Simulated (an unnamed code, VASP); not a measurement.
# TaN in two plane-wave programs, part 2 of 2

One calculation is typed for both programs; each brings its own data sets. How far apart do they land? The cell is taken from a series of runs on this material, whose earlier steps may have relaxed, scaled, displaced or heated it; both programs get it as it stands.

VASP 6.6.1 and the unnamed code.

So far: Set-up; VASP: zone-centre phonons, LDA, pair 1.

**3. The unnamed code: zone-centre phonons, LDA, pair 1**

Level of this step: the unnamed code beside VASP: Kohn-Sham DFT, plane waves, LDA (unnamed code).

The unnamed code runs on its PAW soft_1 files.

The same cell, functional (in two slightly different forms), mesh and smearing now go to the unnamed code, which takes its cutoff from its data sets.

input.yaml

```yaml
crystal:
  lattice:
    - [0.0, 2.1085938827, 2.2035994801]
    - [2.1085938827, 0.0, 2.2035994801]
    - [2.1085938827, 2.1085938827, 0.0]
  atoms:
    - { symbol: "N", position: [0.0, 0.0, 0.0] }
    - { symbol: Ta, position: [0.5, 0.5, 0.5] }
kpoints:
  mp_grid: { grid: [16, 16, 16] }
hamiltonian:
  xc: lda
  pseudopotentials: { kind: paw, paw: { folder: soft_1 }, xc_functional: pbe }
scf:
  occupations: { method: methfessel_paxton, width: 0.2 }
output:
  eigenvalues: true
phonons:
  method: dfpt
```

Command:

```console
dft run input.yaml --threads 4 --pin off --max-ram 10240MiB --backend cpu --events-out ev --progress --plain --runs-dir out
```

Numbers of over 12 decimals in the logs are rounded to 6 here.

The program printed:

```text
zone centre: on kpoints.mp_grid the ground state, and the responses unless they are solved on pairs of k-points, stand on 621 of the mesh's 4096 k-points, reduced under 8 symmetry operations, with k and −k counted as one. Each operation leaves every solved displacement unchanged or reverses it
Engine: dft, aarch64-unknown-linux-gnu
Pseudopotentials: kind: paw
Pseudopotential: N, paw, valence charge 5, recommended cutoff 420 eV (normal), soft_1/N.paw
Pseudopotential: Ta, paw, valence charge 13, recommended cutoff 420 eV (normal), soft_1/Ta.paw
Functional definition: SPW92
  exchange = slater_x
  correlation = pw_c
Crystal: 2 atoms, lattice volume = 19.595 Å³
Basis set: ecut = 420 eV, 371 PW (Γ), exchange–correlation on 48×48×48 points (8 copies of the dense FFT grid, shifted against one another)
Bands: 13, of which v1, the nominal top of the filled ones, is band 9 counted from 1 (8 counted from 0)
Symmetry: 16 space group operations
k-points: 621 of 4096 (irreducible under 8 space group operations)
Non-local potential: N, projectors of the file, l = 0: 2, l = 1: 2, l = 2: 1
Non-local potential: Ta, projectors of the file, l = 0: 3, l = 1: 2, l = 2: 2, l = 3: 1
PAW form: soft (Blöchl's): semilocal exchange-correlation on the pseudo side does not see the compensation charge
PAW frozen core: N, regenerated for the run's functional, and the local potential with it (the file was generated under x = pbe(κ = 0.804, μ = 0.219515), c = pbe(β = 0.066725))
PAW frozen core: Ta, regenerated for the run's functional, and the local potential with it (the file was generated under x = pbe(κ = 0.804, μ = 0.219515), c = pbe(β = 0.066725))
PAW one-centre angular grid: N, 110 points (default); XC on 64 Gauss nodes
PAW one-centre angular grid: Ta, 590 points (default); XC on 64 Gauss nodes
Initial density: superposition of atomic densities (chi_scale 0.1, normalization cell, long waves kept (reshape's long-wave potential 0.00 eV rms))
Initial wavefunctions: pseudopotential atomic-orbital guess
Functional: x = slater, c = lda
SCF iter   1: F=—  HF=-10059.519183 eV  |F-HF|=—  |Δ(HF+E_count)|=         —  Δρ=5.86e-2  dr2=6.89e-1  ethr=3.10e-3  ⟨swp⟩=5.0  Hψ=85991  notcnv=0
automatic band count: the SCF goes on with 17 bands, as 13 were too few: the levels above may hold too much charge
preconditioner: auto → none  [metal: Δε(μ)=0.015 eV  Ē_g=16.875 eV  σ=0.200 eV  W_gap=0.06  n_scr=8 (ndim 8)  ℏωp=26.5 eV  f_vac=0.000  D(μ)=0.81/eV (n_scr^D=8)  sad-step TF]
SCF iter   2: F=—  HF=-10059.446216 eV  |F-HF|=—  |Δ(HF+E_count)|=   7.30e-2  S|Δr|=    0.00e0  Δρ=4.07e-2  dr2=3.65e-1  ethr=3.10e-3  ⟨swp⟩=1.0  Hψ=15525  notcnv=0  defer=2
SCF iter   3: F=—  HF=-10059.351843 eV  |F-HF|=—  |Δ(HF+E_count)|=   9.44e-2  S|Δr|=    0.00e0  Δρ=3.22e-3  dr2=5.69e-4  ethr=2.03e-3  ⟨swp⟩=2.4  Hψ=14413  notcnv=0  defer=2
SCF iter   4: F=—  HF=-10059.351909 eV  |F-HF|=—  |Δ(HF+E_count)|=   6.57e-5  S|Δr|=    0.00e0  Δρ=6.77e-4  dr2=1.09e-4  ethr=3.16e-6  ⟨swp⟩=2.6  Hψ=20167  notcnv=0  defer=1046
SCF iter   5: F=—  HF=-10059.351881 eV  |F-HF|=—  |Δ(HF+E_count)|=   2.79e-5  S|Δr|=    0.00e0  Δρ=7.55e-5  dr2=9.25e-7  ethr=6.03e-7  ⟨swp⟩=2.6  Hψ=13300  notcnv=0  defer=1046
SCF iter   6: F=—  HF=-10059.351881 eV  |F-HF|=—  |Δ(HF+E_count)|=   2.03e-7  S|Δr|=    0.00e0  Δρ=7.75e-6  dr2=7.90e-9  ethr=5.14e-9  ⟨swp⟩=2.3  Hψ=12942  notcnv=0  defer=1171
SCF iter   7: F=—  HF=-10059.351881 eV  |F-HF|=—  |Δ(HF+E_count)|=   1.79e-9  S|Δr|=    0.00e0  Δρ=1.01e-6  dr2=8.26e-11  ethr=4.39e-11  ⟨swp⟩=2.1  Hψ=13668  notcnv=0  defer=1175
SCF iter   8: F=-10059.351881 eV  HF=-10059.351881 eV  |F-HF|=5.46e-12  |Δ(HF+E_count)|=  1.82e-12  S|Δr|=    0.00e0  Δρ=9.68e-8  dr2=9.65e-13  ethr=1.00e-12  ⟨swp⟩=9.7  Hψ=48372  notcnv=0
SCF 1 converged in 8 iterations: F = -10059.351881 eV  dr2 = 9.65e-13
  greatest PAW one-centre occupation: 0.999 electrons in one spin orbital (limit 2), on the Ta atom at site 1 (counted from 0), in its partial waves of l = 0
DFPT response loops at Γ: preconditioner auto → Kerker (q_TF=auto, 2.690 Å⁻¹) (partly filled bands, converged f_vac=0.000); β = 1.00, the filter's whole step (`scf.mixing.beta` (0.50) is not read by the response loops under this deck's `scf.mixing.preconditioner`; to damp them name `kerker` or `kerker_dos`, under which they read `scf.mixing.beta`, and type it under 1.00, their step now; both keys bind the ground state too); Broyden in place of MSR1
SCF converged after 8 iterations
Stability not checked: this state was not tested for a lower state beside it, because cold or Methfessel-Paxton smearing, or corrected tetrahedra, fill the levels in a way that the test cannot read (fill_not_monotonic; see scf.lower_state_search)
Free energy (F): -10059.351881 eV
Harris-Foulkes:  -10059.351881 eV  (|F-HF|=5.46e-12)
Internal energy: -10059.352406 eV  (E = F + TS)
E sigma→0 (E₀):  -10059.352012 eV
Entropy (-TS):   0.000525 eV (0.263 meV/atom)
Fermi energy:    23.157245 eV
--- Per-component energies (eV) ---
  E_band       = -19.870234
  E_kinetic    = 531.922177
  E_local      = -521.057780  (includes V_loc(G=0)·N_el)
  E_nonlocal   = 30.907735
  E_hartree    = 190.680134
  E_xc         = -380.904715
  E_vxc        = -313.577393  (∫ρ·V_xc dr)
  E_paw        = -8177.348126  (= ΣΔE_a)
  E_vpaw       = -129.426209  (= ΣTr[D̂ρ^β])
  E_aug_tail   = 0.000966  (compensation charges beyond the density's cutoff)
  E_ewald      = -1733.891837
  E_core_change = 0.339041  (= ΣΔE_core)
  E_smearing   = 0.000525  (= −TS)
  E_closure    = 0.000000  (closes the sum)
  Σ components = -10059.351881   (vs F -10059.351881, Δ=0.00e0)
--- Band table (eV; the first three rows and the last of 621) ---
  k-point 0: bands = [... 5 lower, 18.9717, 19.2190, 19.2190, 20.4224, 21.0241, 21.0241, 22.5997, 23.5484, ... 4 higher]
  k-point 1: bands = [... 5 lower, 18.5112, 18.7272, 18.8393, 20.6970, 21.1766, 21.2277, 23.0325, 24.0043, ... 4 higher]
  k-point 2: bands = [... 5 lower, 17.4829, 17.8878, 18.0465, 21.1860, 21.5456, 21.5704, 24.0643, 25.1012, ... 4 higher]
  k-point 620: bands = [... 5 lower, 16.1313, 17.1754, 18.5527, 18.5527, 25.5059, 27.1867, 27.1867, 28.5654, ... 4 higher]
--- Phonons (Γ-DFPT): 4 representative perturbations + reference, on 621 of 4096 k-points (Σ response iterations 12) ---
  k mesh reduced under 8 symmetry operations, with k and −k counted as one. Each operation leaves every solved displacement unchanged or reverses it
  ASR residual: 3.924e-5 → 0.000e0 eV/Å²; symmetrization residual: 1.184e-6 eV/Å²
  ASR residual per site (eV/Å²): 3.92e-5 3.34e-5
  Γ frequencies (cm⁻¹): 0.00 0.00 0.00 362.08 547.10 547.10
  non-analytic LO–TO correction: not included (Born effective charges unavailable; polar crystals: no LO–TO splitting at Γ)
```

Run time: 19 s. Hardware: 4 threads of Arm Neoverse V1, shared host; peak memory 0.77 GiB.

Reading the cycles: dr2 is the Hartree energy of the density residual (eV), the measure of convergence; HF is the Harris–Foulkes estimate of the energy, which meets the free energy F at convergence.

**4. Differences**

Known differences besides the potentials themselves: the data sets hold 18 valence electrons in the unnamed code (on its PAW soft_1 files) and 16 in VASP; the cutoff is 420 eV in the unnamed code and 600 eV in VASP; VASP's log shows a relativistic correction to its local exchange, the unnamed code's none. Total energies have different zeros and are not compared.

Compared:

| quantity | unnamed code | VASP | difference |
| --- | --- | --- | --- |
| optical mode 1 (cm⁻¹) | 362.1 | 363.6 | -0.43 % |
| optical mode 2 to 3 (cm⁻¹) | 547.1 | 549.9 | -0.51 % |

Modes are paired by rising frequency, not by their patterns, so a pair may set unlike modes beside each other; they are those without the splitting of longitudinal modes.

**5. The unnamed code: zone-centre phonons, LDA, pair 2**

Second derivatives magnify differences that forces hide, and they need a tight electronic threshold. The cell compared in this pair holds 19.90 Å³, against 19.60 Å³ for the pair before.

The cell is taken from a series of runs on this material, whose earlier steps may have relaxed, scaled, displaced or heated it; both programs get it as it stands.

input.yaml, the sections that differ from step 3:

```yaml
crystal:
  lattice:
    - [0.0, 2.130331964, 2.1922684095]
    - [2.130331964, 0.0, 2.1922684095]
    - [2.130331964, 2.130331964, 0.0]
  atoms:
    - { symbol: "N", position: [0.0, 0.0, 0.0] }
    - { symbol: Ta, position: [0.5, 0.5, 0.5] }
# kpoints, hamiltonian, scf, output, phonons: as in step 3
```

The program printed:

```text
[...]
Crystal: 2 atoms, lattice volume = 19.898 Å³
Basis set: ecut = 420 eV, 371 PW (Γ), exchange–correlation on 48×48×48 points (8 copies of the dense FFT grid, shifted against one another)
Bands: 13, of which v1, the nominal top of the filled ones, is band 9 counted from 1 (8 counted from 0)
Symmetry: 16 space group operations
k-points: 621 of 4096 (irreducible under 8 space group operations)
[...]
k-point 2: bands = [... 5 lower, 17.1866, 17.6007, 17.7070, 20.9186, 21.1423, 21.1796, 23.9223, 24.5474, ... 4 higher]
  k-point 620: bands = [... 5 lower, 15.8920, 16.8935, 18.1508, 18.1508, 25.0737, 26.7213, 26.7213, 28.0625, ... 4 higher]
[...]
ASR residual: 2.789e-5 → 0.000e0 eV/Å²; symmetrization residual: 1.369e-6 eV/Å²
  ASR residual per site (eV/Å²): 2.34e-5 2.79e-5
  Γ frequencies (cm⁻¹): 0.00 0.00 0.00 380.82 502.93 502.93
[...]
[key lines of the parts left out:]
SCF converged after 8 iterations
Free energy (F): -10059.418696 eV
Fermi energy:    22.783409 eV
```

Run time: 21 s. Hardware: 4 threads of Arm Neoverse V1, shared host; peak memory 0.77 GiB.

**6. VASP: zone-centre phonons, LDA, pair 2**

The same cell, functional (in two slightly different forms), mesh and smearing now go to VASP, with its own data sets.

INCAR

```
SYSTEM = TaN
PREC = Accurate
ENCUT = 600
EDIFF = 1E-08
NELM = 120
ISMEAR = 1
SIGMA = 0.2
LREAL = .FALSE.
ALGO = Normal
GGA = PW92
NBANDS = 14
LASPH = .TRUE.
LORBIT = 11
LWAVE = .FALSE.
LCHARG = .FALSE.
ISIF = 2
IBRION = 8
GGA_COMPAT = .FALSE.
KPAR = 2
```

POSCAR

```
TaN
1.0
    0.0000000000      2.1303319640      2.1922684095
    2.1303319640      0.0000000000      2.1922684095
    2.1303319640      2.1303319640      0.0000000000
N Ta
1 1
Direct
    0.0000000000      0.0000000000      0.0000000000
    0.5000000000      0.5000000000      0.5000000000
```

KPOINTS

```
Automatic mesh
0
Gamma
16 16 16
0 0 0
```

PAW data sets: N and Ta_pv (LDA family, release 64).

Command:

```console
mpirun -np 2 vasp_std
```

The program printed:

```text
[banner, memory and clock lines left out]
running    2 mpi-ranks, on    1 nodes
[...]
[... a notice as in an earlier step ...]

 LDA part: xc-table for (Slater(with rela. corr.)+PW92), standard interpolation
 POSCAR, INCAR and KPOINTS ok, starting setup
[...]
entering main loop
       N       E                     dE             d eps       ncg     rms          rms(c)
DAV:   1     0.948903634539E+02    0.94890E+02   -0.97954E+03  9780   0.136E+03
DAV:   2    -0.240917286769E+02   -0.11898E+03   -0.11214E+03 11908   0.332E+02
DAV:   3    -0.271333123042E+02   -0.30416E+01   -0.30079E+01 11068   0.476E+01
DAV:   4    -0.271475658252E+02   -0.14254E-01   -0.14238E-01 11740   0.348E+00
[...]
DAV:  11    -0.240939967981E+02    0.23948E-04   -0.56301E-05 10666   0.812E-02    0.164E-02
DAV:  12    -0.240939964081E+02    0.38999E-06   -0.32958E-06 12124   0.173E-02    0.275E-03
DAV:  13    -0.240939964064E+02    0.17558E-08   -0.69816E-08 11422   0.253E-03
   1 F= -.24093996E+02 E0= -.24093731E+02  d E =-.796263E-03
[...]
RMM:  11    -0.160269916637E+00   -0.10127E-06   -0.35502E-07 36532   0.908E-05    0.350E-06
RMM:  12    -0.160269903888E+00    0.12748E-07   -0.13997E-07 34326   0.429E-05    0.946E-07
RMM:  13    -0.160269908208E+00   -0.43198E-08   -0.96602E-08 30061   0.226E-05    0.107E-06
 first order change of Fermi-energy   0.25897E-03
 force on displaced ion       2 direction 1 : -12.196   0.000   0.000
 Linear response progress:
  Degree of freedom:   4/  4
       N       E                     dE             d eps       ncg     rms          rms(c)
RMM:   1    -0.133752341029E+00   -0.13375E+00    0.11316E+01 10407   0.235E+01
RMM:   2    -0.162514148100E+00   -0.28762E-01   -0.26940E-02 15372   0.144E+00    0.984E-02
RMM:   3    -0.162004242872E+00    0.50991E-03   -0.19030E-03 17688   0.277E-01    0.462E-02
RMM:   4    -0.161647188144E+00    0.35705E-03   -0.13943E-04 19015   0.745E-02    0.182E-02
[...]
RMM:  10    -0.161482149784E+00   -0.38521E-06    0.53027E-08 17860   0.194E-04    0.695E-06
RMM:  11    -0.161482197613E+00   -0.47828E-07    0.77639E-08 21072   0.813E-05    0.346E-06
RMM:  12    -0.161482188261E+00    0.93513E-08    0.39795E-09 19007   0.400E-05    0.867E-07
 first order change of Fermi-energy   0.49103E-03
 force on displaced ion       2 direction 3 :   0.000   0.000  -6.984
 Linear response finished
```

Hardware: 2 MPI ranks of Intel Xeon Platinum 8488C (Sapphire Rapids), shared host.

OUTCAR, selected parts (step 6):

```text
  Total        2.8165409      2.8165409      0.2368581      0.0000000      0.0000000     -0.0000000
  in kB      226.7818795    226.7818795     19.0713086      0.0000000      0.0000000     -0.0000000
  external PRESSURE =     157.5450225 kB  Pullay stress =       0.0000000 kB

 POSITION                                       TOTAL-FORCE (eV/Angst)
 -----------------------------------------------------------------------------------
      0.00000      0.00000      0.00000         0.000000      0.000000      0.000000
      2.13033      2.13033      2.19227        -0.000000     -0.000000      0.000000
 -----------------------------------------------------------------------------------
    total drift:                                0.000000     -0.000000     -0.000000

[... 1 part as in an earlier step ...]

[... 1 further part left out ...]
```

**7. Side by side**

What differs besides the data sets and the points named for the pairs above, as far as they apply: the data sets hold 18 valence electrons in the unnamed code (on its PAW soft_1 files) and 16 in VASP. Total energies have different zeros and are not compared.

The two programs side by side:

| quantity | unnamed code | VASP | difference |
| --- | --- | --- | --- |
| optical mode 1 (cm⁻¹) | 380.8 | 382.6 | -0.46 % |
| optical mode 2 to 3 (cm⁻¹) | 502.9 | 505.3 | -0.47 % |

Modes are paired by rising frequency, not by their patterns, so a pair may set unlike modes beside each other; they are those without the splitting of longitudinal modes.

**8. Outcome**

```json
{
  "r.m.s. difference of the optical zone-centre modes, each program's sorted by frequency (zone-centre phonons, LDA, pair 1)": "2.5 cm⁻¹",
  "difference in optical mode 2 to 3 (zone-centre phonons, LDA, pair 1)": "-0.5 %",
  "r.m.s. difference of the optical zone-centre modes, each program's sorted by frequency (zone-centre phonons, LDA, pair 2)": "2.2 cm⁻¹"
}
```

The r.m.s. difference of the optical zone-centre modes, each program's sorted by frequency is 2.5 cm⁻¹ (zone-centre phonons, LDA, pair 1). The data sets hold unlike numbers of valence electrons (18 in the unnamed code and 16 in VASP), so part of the differences may come from the potentials. Among the rows given in per cent, the largest difference of the zone-centre phonons, LDA, pair 1 pair is in optical mode 2 to 3, -0.5 %. Such differences can come from data sets, numerical settings and the points named under the comparisons, not from the functional's error against experiment.

[Lines on the potential files, build, host, timing and source positions are cut from VASP's logs without a mark.]

[Logs are printed without paths, hosts, clocks, repeated set-up lines and the standing remarks that a program may print on its own settings, such as how far it seeks lower states.]

[Hosts, paths, dates, database ids (printed as entryN), source tags and the programs' standing remarks are cut or masked in the printed files.]

[VASP runs that did not converge can be left out without a line of their own.]
